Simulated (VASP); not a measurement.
## Zr2Ni: the relaxed cell at several levels

How close do the usual functionals, with and without dispersion, come to the cell of Zr2Ni? The levels: PBEsol, LDA, PBE, r2SCAN and PBEsol + D3(BJ). The start is a cell from a database of measured crystal structures.

Program: VASP 6.6.1. Level of theory: PBEsol, spin-polarised from a ferromagnetic start; plane waves and PAW (Zr_sv, Ni), in the first sound run; inputs show where later runs differ. Results are calculated unless marked as measured.

Report form: the programs' logs are mostly left out.

### 1. Starting point

Before any relaxation, the start is as follows. The structure is tetragonal, space group I4/mcm (No. 140). The conventional cell has a = 6.487 Å, b = 6.487 Å, c = 5.266 Å, α = 90.00°, β = 90.00°, γ = 90.00°. Nearest to Zr lie 4 Ni at 2.76 Å and 3 Zr at 3.01 to 3.07 Å. Nearest to Ni lie 2 Ni at 2.63 Å and 8 Zr at 2.76 Å. Farther neighbours are not listed.

### 2. Relaxation with PBEsol

The start need not lie at this functional's minimum. ISIF = 3 frees volume, shape and positions, and EDIFFG sets the threshold on forces and stress at which the search stops. PBEsol restores the gradient expansion of exchange and is tuned for the cells of solids.

INCAR

```
SYSTEM = Zr2Ni
PREC = Accurate
ENCUT = 520
EDIFF = 1E-06
NELM = 100
ISMEAR = -1
SIGMA = 0.05
LREAL = .FALSE.
ALGO = Normal
GGA = PS
NBANDS = 47
ISPIN = 2
MAGMOM = 0 0 0 0 1 1
LASPH = .TRUE.
LMAXMIX = 4
LORBIT = 11
LWAVE = .FALSE.
LCHARG = .FALSE.
KPAR = 2
IBRION = 2
NSW = 60
ISIF = 3
EDIFFG = -0.01
```

POSCAR

```
Zr2Ni
1.0
   -3.2437500000      3.2437500000      2.6328000000
    3.2437500000     -3.2437500000      2.6328000000
    3.2437500000      3.2437500000     -2.6328000000
Zr Ni
4 2
Direct
    0.6641000000      0.1641000000      0.8282000000
    0.1641000000      0.3359000000      0.5000000000
    0.3359000000      0.8359000000      0.1718000000
    0.8359000000      0.6641000000      0.5000000000
    0.2500000000      0.2500000000      0.0000000000
    0.7500000000      0.7500000000      0.0000000000
```

KPOINTS

```
Automatic mesh
0
Gamma
7 7 7
0 0 0
```

The projector-augmented-wave data sets are Zr_sv and Ni (PBE family, release 64).

On the command line:

```sh
> mpirun -np 2 vasp_std
```

It took 12 min on 2 MPI ranks of Intel Xeon 6975P-C (Granite Rapids), shared host; peak memory 0.96 GiB.

The moments of the start collapse, so the state is non-magnetic; other starts or orders were not tried. The PAW data sets were made with PBE, which is usual practice but a small mismatch for other functionals. The run keeps the 16 symmetry operations of its start, so it cannot find a distortion of lower symmetry.

Relaxation path:

```tsv
step	energy less that of the first step (eV)	largest force (eV/Å)	pressure (GPa)	volume (Å³)
1	0.0000	0.0148	-4.95	110.81
2	0.0110	0.1647	6.10	101.90
3	-0.0709	0.0641	0.03	106.41
4	-0.0708	0.0621	-0.11	106.49
5	-0.0727	0.0472	-0.12	106.44
6	-0.0747	0.0213	-0.09	106.34
7	-0.0749	0.0100	-0.11	106.30
8	-0.0749	0.0056	0.18	106.05
9	-0.0750	0.0081	0.07	106.18
```

```tsv
conventional cell, symmetrised	before	after	change
a (Å)	6.487	6.429	-0.9 %
b (Å)	6.487	6.429	-0.9 %
c (Å)	5.266	5.138	-2.4 %
volume (Å³/atom)	18.47	17.70	-4.2 %
```

Final coordinates:

```xyz
6
Lattice="-3.2144 3.2144 2.5689 3.2144 -3.2144 2.5689 3.2144 3.2144 -2.5689" Properties=species:S:1:pos:R:3 pbc="T T T"
Zr    1.0481    4.2625    0.0000
Zr    2.1664    1.0481    0.0000
Zr    2.1664   -1.0481    2.5689
Zr    1.0481    2.1664    2.5689
Ni    0.0000    0.0000    1.2845
Ni    0.0000    0.0000    3.8534
```

This step gave:

| Quantity | Value |
| --- | --- |
| electrons | 68 |
| bands | 47 |
| irreducible k-points | 40 |
| symmetry operations | 16 |
| free energy (TOTEN) | -50.7104 eV |
| energy at zero smearing | -50.6822 eV |
| Fermi energy | 9.656 eV |
| pressure | 0.06920 GPa |
| metallic | yes |
| SCF cycles over all ionic steps | 86 |

The spin moment in the PAW sphere vanishes on all atoms.

It ends with a largest force of 0.008 eV/Å and a pressure of 0.07 GPa. The volume lies -4.2 % from that of the database's start, which holds the thermal and zero-point expansion of its experiment. The conventional cell has a = 6.429 and c = 5.138 Å.

### 3. Relaxation with LDA

This step: LDA, spin-polarised from a ferromagnetic start; plane waves and PAW (Zr_sv, Ni) (VASP 6.6.1).

LDA, the lowest rung, knows the local density alone.

Edit INCAR of step 2 so:

```diff
@@ -9,3 +9,3 @@
 ALGO = Normal
-GGA = PS
+GGA = CA
 NBANDS = 47
```

POSCAR is that of step 2.

KPOINTS is that of step 2.

On the command line:

```sh
> mpirun -np 2 vasp_std
```

It took 17 min on 2 MPI ranks; peak memory 0.79 GiB.

The PAW data sets were made with PBE, though LDA sets exist; this is a small mismatch.

Step by step:

```tsv
step	energy less that of the first step (eV)	largest force (eV/Å)	pressure (GPa)	volume (Å³)
1	0.0000	0.0516	-8.57	110.81
2	0.0831	0.3183	12.58	95.71
3	-0.2040	0.0877	-0.17	103.61
4	-0.2041	0.0911	-0.05	103.47
5	-0.2041	0.0945	0.15	103.33
6	-0.2079	0.0697	0.21	103.25
7	-0.2116	0.0234	0.21	103.08
8	-0.2117	0.0153	0.19	103.05
9	-0.2116	0.0023	-0.29	103.44
10	-0.2118	0.0073	-0.08	103.23
11	-0.2118	0.0093	-0.02	103.19
```

```tsv
conventional cell, symmetrised	before	after	change
a (Å)	6.487	6.378	-1.7 %
b (Å)	6.487	6.378	-1.7 %
c (Å)	5.266	5.073	-3.7 %
volume (Å³/atom)	18.47	17.20	-6.9 %
```

The atoms that moved most (Å, as changes of fractional coordinates times the final cell):

```tsv
atom	dx	dy	dz	length
Zr2	0.009	-0.009	0.000	0.013
Zr4	-0.009	0.009	0.000	0.013
Zr1	-0.009	-0.009	0.000	0.013
Zr3	0.009	0.009	0.000	0.013
```

The relaxed structure:

```
Zr Ni
1.0
    -3.18921    3.18921    2.53632
     3.18921   -3.18921    2.53632
     3.18921    3.18921   -2.53632
Zr Ni
4 2
Cartesian
  1.0377 4.2269 0.0000
  2.1515 1.0377 0.0000
  2.1515 -1.0377 2.5363
  1.0377 2.1515 2.5363
  0.0000 0.0000 1.2682
  0.0000 0.0000 3.8045
```

Numbers from this step:

- free energy (TOTEN): -52.7454 eV
- energy at zero smearing: -52.7177 eV
- Fermi energy: 9.867 eV
- pressure: -0.01597 GPa
- SCF cycles over all ionic steps: 103

It ends at 17.20 Å³/atom, -6.9 % from the start, with -0.02 GPa left. The conventional cell has a = 6.378 and c = 5.073 Å.

### 4. Relaxation with PBE

This step: PBE, spin-polarised from a ferromagnetic start; plane waves and PAW (Zr_sv, Ni) (VASP 6.6.1).

PBE, the usual starting point, adds the gradient of the density.

Edit INCAR of step 3 so:

```diff
@@ -9,3 +9,3 @@
 ALGO = Normal
-GGA = CA
+GGA = PE
 NBANDS = 47
```

POSCAR is that of step 3.

KPOINTS is that of step 3.

On the command line:

```sh
> mpirun -np 2 vasp_std
```

Wall time 13 min (2 MPI ranks); peak memory 0.97 GiB; 23 min of CPU time.

Relaxation path:

```tsv
step	energy less that of the first step (eV)	largest force (eV/Å)	pressure (GPa)	volume (Å³)
1	0.0000	0.0529	-0.04	110.81
2	-0.0007	0.0352	0.13	110.74
3	-0.0014	0.0054	0.18	110.62
4	-0.0014	0.0023	0.22	110.58
5	-0.0011	0.0203	-0.36	111.08
6	-0.0015	0.0085	0.00	110.76
```

```tsv
conventional cell, symmetrised	before	after	change
a (Å)	6.487	6.503	+0.2 %
b (Å)	6.487	6.503	+0.2 %
c (Å)	5.266	5.238	-0.5 %
volume (Å³/atom)	18.47	18.46	-0.0 %
```

The relaxed structure:

```
Zr Ni
1.0
    -3.25167    3.25167    2.61878
     3.25167   -3.25167    2.61878
     3.25167    3.25167   -2.61878
Zr Ni
4 2
Direct
  0.66312 0.16312 0.82625
  0.16312 0.33688 0.50000
  0.33688 0.83688 0.17375
  0.83688 0.66312 0.50000
  0.25000 0.25000 0.00000
  0.75000 0.75000 0.00000
```

It ends at 18.46 Å³/atom, under 0.05 % from the start, with 0.00 GPa left. The conventional cell has a = 6.503 and c = 5.238 Å.

### 5. Relaxation with r2SCAN

This step: r2SCAN, spin-polarised from a ferromagnetic start; plane waves and PAW (Zr_sv, Ni) (VASP 6.6.1).

r2SCAN adds the kinetic-energy density, costs more than a GGA and is run with LASPH.

Edit INCAR of step 4 so:

```diff
@@ -9,3 +9,4 @@
 ALGO = Normal
-GGA = PE
+METAGGA = R2SCAN
+LASPH = .TRUE.
 NBANDS = 47
@@ -13,3 +14,2 @@
 MAGMOM = 0 0 0 0 1 1
-LASPH = .TRUE.
 LMAXMIX = 4
```

POSCAR is that of step 4.

KPOINTS is that of step 4.

On the command line:

```sh
> mpirun -np 2 vasp_std
```

It took 20 min on 2 MPI ranks; peak memory 0.99 GiB.

Step by step:

```tsv
step	energy less that of the first step (eV)	largest force (eV/Å)	pressure (GPa)	volume (Å³)
1	0.0000	0.0300	-1.05	110.81
2	0.0006	0.0120	1.20	108.87
3	-0.0031	0.0102	0.00	109.87
4	-0.0031	0.0099	-0.02	109.85
```

```tsv
conventional cell, symmetrised	before	after	change
a (Å)	6.487	6.468	-0.3 %
b (Å)	6.487	6.468	-0.3 %
c (Å)	5.266	5.251	-0.3 %
volume (Å³/atom)	18.47	18.31	-0.9 %
```

Final coordinates:

```xyz
6
Lattice="-3.2342 3.2342 2.6255 3.2342 -3.2342 2.6255 3.2342 3.2342 -2.6255" Properties=species:S:1:pos:R:3 pbc="T T T"
Zr    1.0620    4.2962    0.0000
Zr    2.1723    1.0620    0.0000
Zr    2.1723   -1.0620    2.6255
Zr    1.0620    2.1723    2.6255
Ni    0.0000    0.0000    1.3128
Ni    0.0000    0.0000    3.9383
```

It ends at 18.31 Å³/atom, -0.9 % from the start, with -0.02 GPa left. The conventional cell has a = 6.468 and c = 5.251 Å.

### 6. Relaxation with PBEsol + D3(BJ)

This step: PBEsol with D3(BJ), spin-polarised from a ferromagnetic start; plane waves and PAW (Zr_sv, Ni) (VASP 6.6.1).

A dispersion term adds the long-range attraction that semilocal functionals lack. D3 with Becke-Johnson damping keeps a finite attraction at short range.

Edit INCAR of step 5 so:

```diff
@@ -9,4 +9,4 @@
 ALGO = Normal
-METAGGA = R2SCAN
-LASPH = .TRUE.
+GGA = PS
+IVDW = 12
 NBANDS = 47
@@ -14,2 +14,3 @@
 MAGMOM = 0 0 0 0 1 1
+LASPH = .TRUE.
 LMAXMIX = 4
```

POSCAR is that of step 5.

KPOINTS is that of step 5.

On the command line:

```sh
> mpirun -np 2 vasp_std
```

Run time: 12 min. Hardware: 2 MPI ranks; peak memory 0.99 GiB.

After so large a change of volume the plane waves of the start cell no longer fit, so the final stress carries a basis-set error. Dispersion corrections of this kind ignore metallic screening and tend to overbind metals.

It ends at 16.98 Å³/atom, -8.0 % from the start, with 0.06 GPa left. The conventional cell has a = 6.354 and c = 5.049 Å. Against plain PBEsol, the dispersion term moves a by -1.2 % and c by -1.7 %.

### 7. The cells as a table

This step: relaxed cells at several levels; plane waves and PAW (VASP 6.6.1).

This step runs nothing: it gathers the runs above.

Lengths are those of the conventional cell; cost is the wall time of each run, as given at its step, times its ranks, without the set-up around it. Results by level, by row:

```tsv
level	volume (Å³/atom)	change from the start (%)	a (Å)	c (Å)	largest site moment (μB)	cost (core minutes)
PBEsol	17.7	-4.2	6.429	5.138	0	24
LDA	17.2	-6.9	6.378	5.073	0	34.9
PBE	18.46	0	6.503	5.238	0	26.3
r2SCAN	18.31	-0.9	6.468	5.251	0	41
PBEsol + D3(BJ)	16.98	-8	6.354	5.049	0	24.7
```

### 8. What came out

| Property | Result |
| --- | --- |
| volume, PBEsol | 17.70 Å³/atom |
| volume, LDA | 17.20 Å³/atom |
| volume, PBE | 18.46 Å³/atom |
| volume, r2SCAN | 18.31 Å³/atom |
| volume, PBEsol + D3(BJ) | 16.98 Å³/atom |

For Zr2Ni the levels give volumes between 16.98 Å³/atom (PBEsol + D3(BJ)) and 18.46 Å³/atom (PBE), a spread of 8.7 %, while the cost of the finished runs spans a factor of 1.7. Against the volume of the start, a cell from experiment, PBE comes nearest (under 0.05 %) and PBEsol + D3(BJ) lies farthest (-8.0 %); thermal expansion is in that cell alone. Within 2 % of it: PBE and r2SCAN. The costs hold the number of ionic steps as well as the price of the functional. Against the listed lengths the levels give a from -2.1 % to +0.2 % and c from -4.1 % to -0.3 %. All runs lost the moments they were started with, so they describe a non-magnetic state; an order that doesn't fit this cell would change the volume. Adding D3(BJ) to PBEsol changes the volume by -4.0 % (a by -1.2 % and c by -1.7 %). Pairwise corrections of the D and TS kind ignore the screening in a metal, so they may overbind here. Within 0.02 Å all end in space group I4/mcm; the runs can't lower the symmetry of the start. Only the typed magnetic starts were tried, so the magnetic ground state may differ and with it the other results. Each is a single relaxation on the plane waves of the start cell, so larger changes of volume carry a basis-set error that was not tested here. Zero-point and thermal expansion are not included.

[Lines on the potential files, build, host, timing and source positions are cut from VASP's logs without a mark.]

[Logs are printed without paths, hosts, clocks, repeated set-up lines and the standing remarks that a program may print on its own settings, such as how far it seeks lower states.]

[Hosts, paths, dates, database ids (printed as entryN), source tags and the programs' standing remarks are cut or masked in the printed files.]

[A measured line is paired with the nearest computed mode of its activity, which favours agreement.]

[In band tables of VASP the shares of atoms and orbitals are scaled to a sum of 1 inside the atoms' spheres.]
